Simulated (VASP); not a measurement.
# LuCd (Pm-3m) in VASP: a series of runs

The runs below take LuCd through single point, with PBEsol.

All numbers are computed with VASP 6.6.1; they aren't measurements. Logs are shortened: lines on timing, memory, paths and dates and some standing lists are left out, and cuts for length are marked.

**1. The cell of the first run**

It takes space group Pm-3m (No. 221, cubic). The conventional cell has a = 3.591 Å, b = 3.591 Å, c = 3.591 Å, α = 90.00°, β = 90.00°, γ = 90.00°. Within 4.1 Å of Lu (site symmetry m-3m) lie 8 Cd at 3.11 Å and 6 Lu at 3.59 Å. Within 4.1 Å of Cd (site symmetry m-3m) lie 8 Lu at 3.11 Å and 6 Cd at 3.59 Å.

**2. Single point, PBEsol**

Contents of INCAR:

```
SYSTEM = LuCd
PREC     = Accurate       ! precision mode
ENCUT    = 520            ! plane-wave cutoff, eV
EDIFF    = 1E-6           ! SCF threshold, eV
ISMEAR   = -1             ! smearing method
SIGMA    = 0.1            ! smearing width, eV
LREAL    = .FALSE.        ! projectors in reciprocal space
LASPH    = .TRUE.         ! aspherical terms in the spheres
NELM     = 60             ! most SCF steps
ALGO     = Normal         ! electronic algorithm
ISIF     = 2              ! what is computed and relaxed
LWAVE    = .FALSE.        ! write WAVECAR
LCHARG   = .FALSE.        ! write CHGCAR
GGA      = PS             ! functional
NBANDS   = 26             ! bands
```

Contents of KPOINTS:

```
regular mesh
0
G
  14 14 14
  0 0 0
```

Contents of POSCAR:

```
LuCd
1.0
    3.5910150083      0.0000000000      0.0000000000
    0.0000000000      3.5910150083      0.0000000000
    0.0000000000      0.0000000000      3.5910150083
Lu Cd
1 1
Direct
    0.5000000000      0.5000000000      0.5000000000
    0.0000000000      0.0000000000      0.0000000000
```

Potentials or basis: VASP PAW PBE potentials, release 64 (Lu, Cd).

Command:

```sh
> cat potpaw_PBE.64/Lu/POTCAR potpaw_PBE.64/Cd/POTCAR > POTCAR
> mpirun -np 1 vasp_std > vasp.out
```

OUTCAR:

```text
SYSTEM = LuCd
   PREC = Accurate
   ENCUT = 520
   EDIFF = 1E-6
   ISMEAR = -1
   LREAL = .FALSE.
   LASPH = .TRUE.
   NELM = 60
   ISIF = 2
   GGA = PS

 ion  position               nearest neighbor table
   1  0.500  0.500  0.500-   2 3.11   2 3.11   2 3.11   2 3.11   2 3.11   2 3.11   2 3.11   2 3.11

   2  0.000  0.000  0.000-   1 3.11   1 3.11   1 3.11   1 3.11   1 3.11   1 3.11   1 3.11   1 3.11

  LATTYP: Found a simple cubic cell.
 ALAT       =     3.5910150083

  Lattice vectors:

 A1 = (   3.5910150083,   0.0000000000,   0.0000000000)
 A2 = (   0.0000000000,   3.5910150083,   0.0000000000)
 A3 = (   0.0000000000,   0.0000000000,   3.5910150083)

Analysis of symmetry for initial positions (statically):
=====================================================================
 Subroutine PRICEL returns:
 Original cell was already a primitive cell.

 Routine SETGRP: Setting up the symmetry group for a
 simple cubic supercell.

 Subroutine GETGRP returns: Found 48 space group operations
 (whereof 48 operations were pure point group operations)
 out of a pool of 48 trial point group operations.

The static configuration has the point symmetry O_h .

Analysis of symmetry for dynamics (positions and initial velocities):
=====================================================================
 Subroutine PRICEL returns:
 Original cell was already a primitive cell.

 Routine SETGRP: Setting up the symmetry group for a
 simple cubic supercell.

 Subroutine GETGRP returns: Found 48 space group operations
 (whereof 48 operations were pure point group operations)
 out of a pool of 48 trial point group operations.

The dynamic configuration has the point symmetry O_h .

 Subroutine INISYM returns: Found 48 space group operations
 (whereof 48 operations are pure point group operations),
 and found     1 'primitive' translations

----------------------------------------------------------------------------------------

                                     Primitive cell

  volume of cell :      46.3075

  direct lattice vectors                    reciprocal lattice vectors
     3.591015008  0.000000000  0.000000000     0.278472799  0.000000000  0.000000000
     0.000000000  3.591015008  0.000000000     0.000000000  0.278472799  0.000000000
     0.000000000  0.000000000  3.591015008     0.000000000  0.000000000  0.278472799

  length of vectors
     3.591015008  3.591015008  3.591015008     0.278472799  0.278472799  0.278472799

  position of ions in fractional coordinates (direct lattice)
     0.500000000  0.500000000  0.500000000
     0.000000000  0.000000000  0.000000000

  ion indices of the primitive-cell ions
   primitive index   ion index
                 1           1
                 2           2

----------------------------------------------------------------------------------------

 KPOINTS: regular mesh

Automatic generation of k-mesh.
 Grid dimensions read from file:
 generate k-points for:   14   14   14

 Generating k-lattice:

  Cartesian coordinates                     Fractional coordinates (reciprocal lattice)
     0.019890914  0.000000000  0.000000000     0.071428571  0.000000000  0.000000000
     0.000000000  0.019890914  0.000000000     0.000000000  0.071428571  0.000000000
     0.000000000  0.000000000  0.019890914     0.000000000  0.000000000  0.071428571

  Length of vectors
     0.019890914  0.019890914  0.019890914

  Shift w.r.t. Gamma in fractional coordinates (k-lattice)
     0.000000000  0.000000000  0.000000000

 Subroutine IBZKPT returns following result:
 ===========================================

 Found    120 irreducible k-points:

 Following reciprocal coordinates:
            Coordinates               Weight
  0.000000  0.000000  0.000000      1.000000
  0.071429  0.000000  0.000000      6.000000
  0.142857  0.000000  0.000000      6.000000
  0.214286  0.000000  0.000000      6.000000
  0.285714  0.000000  0.000000      6.000000
  0.357143  0.000000  0.000000      6.000000
[... 16 lines left out ...]
  0.285714  0.214286  0.000000     24.000000
  0.357143  0.214286  0.000000     24.000000
 [... further k-points ...]
   k-points           NKPTS =    120   k-points in BZ     NKDIM =    120   number of bands    NBANDS=     26
   number of dos      NEDOS =    301   number of ions     NIONS =      2
   total plane-waves  NPLWV =  21952
   dimension x,y,z NGX =    28 NGY =   28 NGZ =   28
   dimension x,y,z NGXF=    56 NGYF=   56 NGZF=   56
   ions per type =               1   1
   NGX,Y,Z   is equivalent  to a cutoff of  12.96, 12.96, 12.96 a.u.
   NGXF,Y,Z  is equivalent  to a cutoff of  25.93, 25.93, 25.93 a.u.
 SYSTEM =  LuCd
   PREC   = accura    normal or accurate (medium, high low for compatibility)
   ISTART =      0    job   : 0-new  1-cont  2-samecut
   ICHARG =      2    charge: 1-file 2-atom 10-const
   ISPIN  =      1    spin polarized calculation?
   LNONCOLLINEAR =      F non collinear calculations
   LSORBIT =      F    spin-orbit coupling
   LASPH  =      T    aspherical Exc in radial PAW
   ENCUT  =  520.0 eV  38.22 Ry    6.18 a.u.   6.68  6.68  6.68*2*pi/ulx,y,z
   NELM   =     60;   NELMIN=  2; NELMDL= -5     # of ELM steps
   EDIFF  = 0.1E-05   stopping-criterion for ELM
   LREAL  =      F    real-space projection
   EDIFFG = 0.1E-04   stopping-criterion for IOM
   NSW    =      0    number of steps for IOM
   IBRION =     -1    ionic relax: 0-MD 1-quasi-New 2-CG
   NFREE  =      0    steps in history (QN), initial steepest desc. (CG)
   ISIF   =      2    stress and relaxation
   ISYM   =      2    0-nonsym 1-usesym 2-fastsym
   POTIM  = 0.5000    time-step for ionic-motion
   TEBEG  =    0.0;   TEEND  =   0.0 temperature during run
   PSTRESS=    0.0 pullay stress
   NELECT =      37.0000    total number of electrons
   NUPDOWN=      -1.0000    fix difference up-down
   EMIN   =  10.00;   EMAX   =-10.00  energy-range for DOS
   EFERMI =   0.00;   METHOD = LEGACY
   ISMEAR =    -1;   SIGMA  =   0.10  broadening in eV -4-tet -1-fermi 0-gaus
   EFERMI_NEDOS =   21; number of points for ismear=-14 and -15
   IALGO  =     38    algorithm
   IMIX   =      4    mixing-type and parameters
     AMIX     =   0.40;   BMIX     =  1.00
     AMIX_MAG =   1.60;   BMIX_MAG =  1.00
  volume/ion in A,a.u.               =      23.15       156.25
  Fermi-wavevector in a.u.,A,eV,Ry     =   1.519118  2.870717 31.398431  2.307720
  Thomas-Fermi vector in A             =   2.628147
   LORBIT       =      0    0 simple, 1 ext, 2 COOP (PROOUT), +10 PAW based schemes
   GGA     = PS    functional components
   LHFCALC =     F    Hartree Fock is set to
   AEXX    =    0.0000 exact exchange contribution
   IVDW    =     0    specifies the selected vdW correction
   LEPSILON=     F    determine dielectric tensor
   LRPA    =     F    only Hartree local field effects (RPA)
 non-spin polarized calculation
  energy-cutoff  :      520.00
  volume of cell :       46.31
 maximum number of plane-waves:      1265
 NGX is ok and might be reduce to    28
   NGX = 13   NGY = 13   NGZ = 13

 number of electron      37.0000000 magnetization

 Free energy of the ion-electron system (eV)
  ---------------------------------------------------
  ext. energy  EPLUGINS =         0.00000000
  ---------------------------------------------------
  free energy    TOTEN  =        -6.78822959 eV

  energy without entropy =       -6.73773521  energy(sigma->0) =       -6.76298240

 E-fermi :   2.9087     XC(G=0): -11.4402

 val. band max:        2.9083869465   @ k =   0.4286   0.2143   0.2143
 cond. band min:       2.9104237322   @ k =   0.1429   0.0000   0.0000
 fundamental gap:      0.0020367857
 Fermi energy:         2.9086843838

 k-point     1 :       0.0000    0.0000    0.0000
  band No.  band energies     occupation
      1     -53.6714      2.00000
      2     -24.2576      2.00000
      3     -24.2576      2.00000
      4     -24.2576      2.00000
      5      -6.0499      2.00000
      6      -6.0499      2.00000
[... 18 lines left out ...]
     25       7.6724      0.00000
     26      11.6751      0.00000

 k-point     2 :       0.0714    0.0000    0.0000
  band No.  band energies     occupation
      1     -53.6711      2.00000
      2     -24.2674      2.00000
      3     -24.2569      2.00000
      4     -24.2569      2.00000
      5      -6.0456      2.00000
      6      -6.0314      2.00000
[... 18 lines left out ...]
     25       8.3908      0.00000
     26      12.0515      0.00000

 k-point     3 :       0.1429    0.0000    0.0000
  band No.  band energies     occupation
      1     -53.6703      2.00000
      2     -24.2948      2.00000
      3     -24.2549      2.00000
      4     -24.2549      2.00000
      5      -6.0336      2.00000
      6      -5.9801      2.00000
[... 18 lines left out ...]
     25       9.2572      0.00000
     26      12.7621      0.00000

 k-point     4 :       0.2143    0.0000    0.0000
  band No.  band energies     occupation
      1     -53.6691      2.00000
      2     -24.3340      2.00000
      3     -24.2520      2.00000
      4     -24.2520      2.00000
      5      -6.0161      2.00000
      6      -5.9073      2.00000
[... 18 lines left out ...]
     25      10.1646      0.00000
     26      13.3291      0.00000

 k-point     5 :       0.2857    0.0000    0.0000
  band No.  band energies     occupation
      1     -53.6678      2.00000
      2     -24.3772      2.00000
      3     -24.2488      2.00000
      4     -24.2488      2.00000
      5      -5.9966      2.00000
      6      -5.8279      2.00000
[... 18 lines left out ...]
     25      11.1076      0.00000
     26      12.6608      0.00000

 k-point     6 :       0.3571    0.0000    0.0000
  band No.  band energies     occupation
      1     -53.6666      2.00000
      2     -24.4156      2.00000
      3     -24.2459      2.00000
      4     -24.2459      2.00000
      5      -5.9789      2.00000
      6      -5.7573      2.00000
[... 427 lines left out ...]
 k-point    21 :       0.5000    0.1429    0.0000
  band No.  band energies     occupation
      1     -53.6644      2.00000
      2     -24.4462      2.00000
      3     -24.2777      2.00000
      4     -24.2397      2.00000
      5      -5.9260      2.00000
      6      -5.8401      2.00000
[... 18 lines left out ...]
     25      11.7290      0.00000
     26      12.3368      0.00000

 k-point    22 :       0.2143    0.2143    0.0000
  band No.  band energies     occupation
      1     -53.6668      2.00000
      2     -24.3298      2.00000
      3     -24.3227      2.00000
      4     -24.2458      2.00000
      5      -5.9471      2.00000
      6      -5.8064      2.00000
[... 18 lines left out ...]
     25      11.4329      0.00000
     26      13.1698      0.00000

 k-point    23 :       0.2857    0.2143    0.0000
  band No.  band energies     occupation
      1     -53.6655      2.00000
      2     -24.3685      2.00000
      3     -24.3216      2.00000
      4     -24.2423      2.00000
      5      -5.9274      2.00000
      6      -5.8488      2.00000
[... 18 lines left out ...]
     25      12.0595      0.00000
     26      12.7265      0.00000

 k-point    24 :       0.3571    0.2143    0.0000
  band No.  band energies     occupation
      1     -53.6644      2.00000
      2     -24.4057      2.00000
      3     -24.3177      2.00000
      4     -24.2390      2.00000
      5      -5.9131      2.00000
      6      -5.8858      2.00000
[... 18 lines left out ...]
     25      12.2174      0.00000
     26      12.6738      0.00000

 [... further k-points ...]
[... 5 lines left out ...]
  --------------------------------------------------------------------------------------
  -------------------------------------------------------------------------------------
  Total        0.3544066      0.3544066      0.3544066     -0.0000000      0.0000000     -0.0000000
  in kB       12.2619836     12.2619836     12.2619836     -0.0000000      0.0000000     -0.0000000
  external PRESSURE =      12.2619836 kB  Pullay stress =       0.0000000 kB

 VOLUME and BASIS-vectors are now :
 -----------------------------------------------------------------------------
  energy-cutoff  :      520.00
  volume of cell :       46.31
      direct lattice vectors                 reciprocal lattice vectors
     3.591015008  0.000000000  0.000000000     0.278472799  0.000000000  0.000000000
     0.000000000  3.591015008  0.000000000     0.000000000  0.278472799  0.000000000
     0.000000000  0.000000000  3.591015008     0.000000000  0.000000000  0.278472799

 POSITION                                       TOTAL-FORCE (eV/Angst)
 -----------------------------------------------------------------------------------
      1.79551      1.79551      1.79551         0.000000      0.000000      0.000000
      0.00000      0.00000      0.00000         0.000000      0.000000      0.000000
 -----------------------------------------------------------------------------------
    total drift:                                0.000000      0.000000      0.000000

  FREE ENERGIE OF THE ION-ELECTRON SYSTEM (eV)
  ---------------------------------------------------
  free  energy   TOTEN  =        -6.7882295937 eV

  energy  without entropy=       -6.7377352122  energy(sigma->0) =       -6.76298240
```

Run time: 60 s. Hardware: 1 thread of AMD EPYC 9R45 (Zen 5), shared host; peak memory 0.25 GiB.

What came out:

```yaml
Free_energy: -6.7882 eV
Pressure: 1.2 GPa
Band_gap_on_the_k_mesh: zero (an odd number of electrons rules out a gap without spin polarisation)
```

Caveat: the PAW data sets were made with another functional, which shifts forces and pressure a little; spin-orbit coupling is left out, which moves the levels of the heavy elements.

**3. Single point, PBEsol**

This run uses another cell than the first one, of 23.49 Å³/atom.

Contents of INCAR:

```
SYSTEM = LuCd
PREC     = Accurate       ! precision mode
ENCUT    = 520            ! plane-wave cutoff, eV
EDIFF    = 1E-7           ! SCF threshold, eV
ISMEAR   = -1             ! smearing method
SIGMA    = 0.1            ! smearing width, eV
LREAL    = .False.        ! projectors in reciprocal space
LASPH    = .True.         ! aspherical terms in the spheres
NELM     = 100            ! most SCF steps
ALGO     = Normal         ! electronic algorithm
ISIF     = 2              ! what is computed and relaxed
LWAVE    = .False.        ! write WAVECAR
LCHARG   = .False.        ! write CHGCAR
GGA      = PS             ! functional
NBANDS   = 26             ! bands
```

Contents of KPOINTS:

```
Automatic mesh
0
Gamma
  14 14 14
  0 0 0
```

Contents of POSCAR:

```
LuCd
1.0
    3.6082645194      0.0000000000      0.0000000000
    0.0000000000      3.6082645194      0.0000000000
    0.0000000000      0.0000000000      3.6082645194
Lu Cd
1 1
Direct
    0.5000000000      0.5000000000      0.5000000000
    0.0000000000      0.0000000000      0.0000000000
```

Potentials or basis: VASP PAW PBE potentials, release 64 (Lu, Cd).

Command:

```sh
> cat potpaw_PBE.64/Lu/POTCAR potpaw_PBE.64/Cd/POTCAR > POTCAR
> mpirun -np 1 vasp_std > vasp.out
```

Run time: 74 s. Hardware: 1 thread of AMD EPYC 9R45 (Zen 5), shared host; peak memory 0.26 GiB.

Results (log left out):

| Property | Result |
| --- | --- |
| Free energy | -6.7914 eV |
| Pressure | 0.2 GPa |
| Band gap on the k mesh | zero (an odd number of electrons rules out a gap without spin polarisation) |

Levels at points of the mesh, in eV from the Fermi level:
```
           k point  band 17  band 18  band 19  band 20  band 21  band 22
(0.00, 0.00, 0.00)    -5.28     0.25     0.25     4.47     4.47     4.47
(0.50, 0.00, 0.00)    -4.31    -4.20     0.37     1.48     1.48     4.39
(0.50, 0.50, 0.00)    -3.65    -0.69    -0.69    -0.13     3.14     3.14
(0.50, 0.50, 0.50)    -1.85    -1.85    -1.85     0.51     4.68     4.68
```

Caveat: the PAW data sets were made with another functional, which shifts forces and pressure a little; spin-orbit coupling is left out, which moves the levels of the heavy elements.
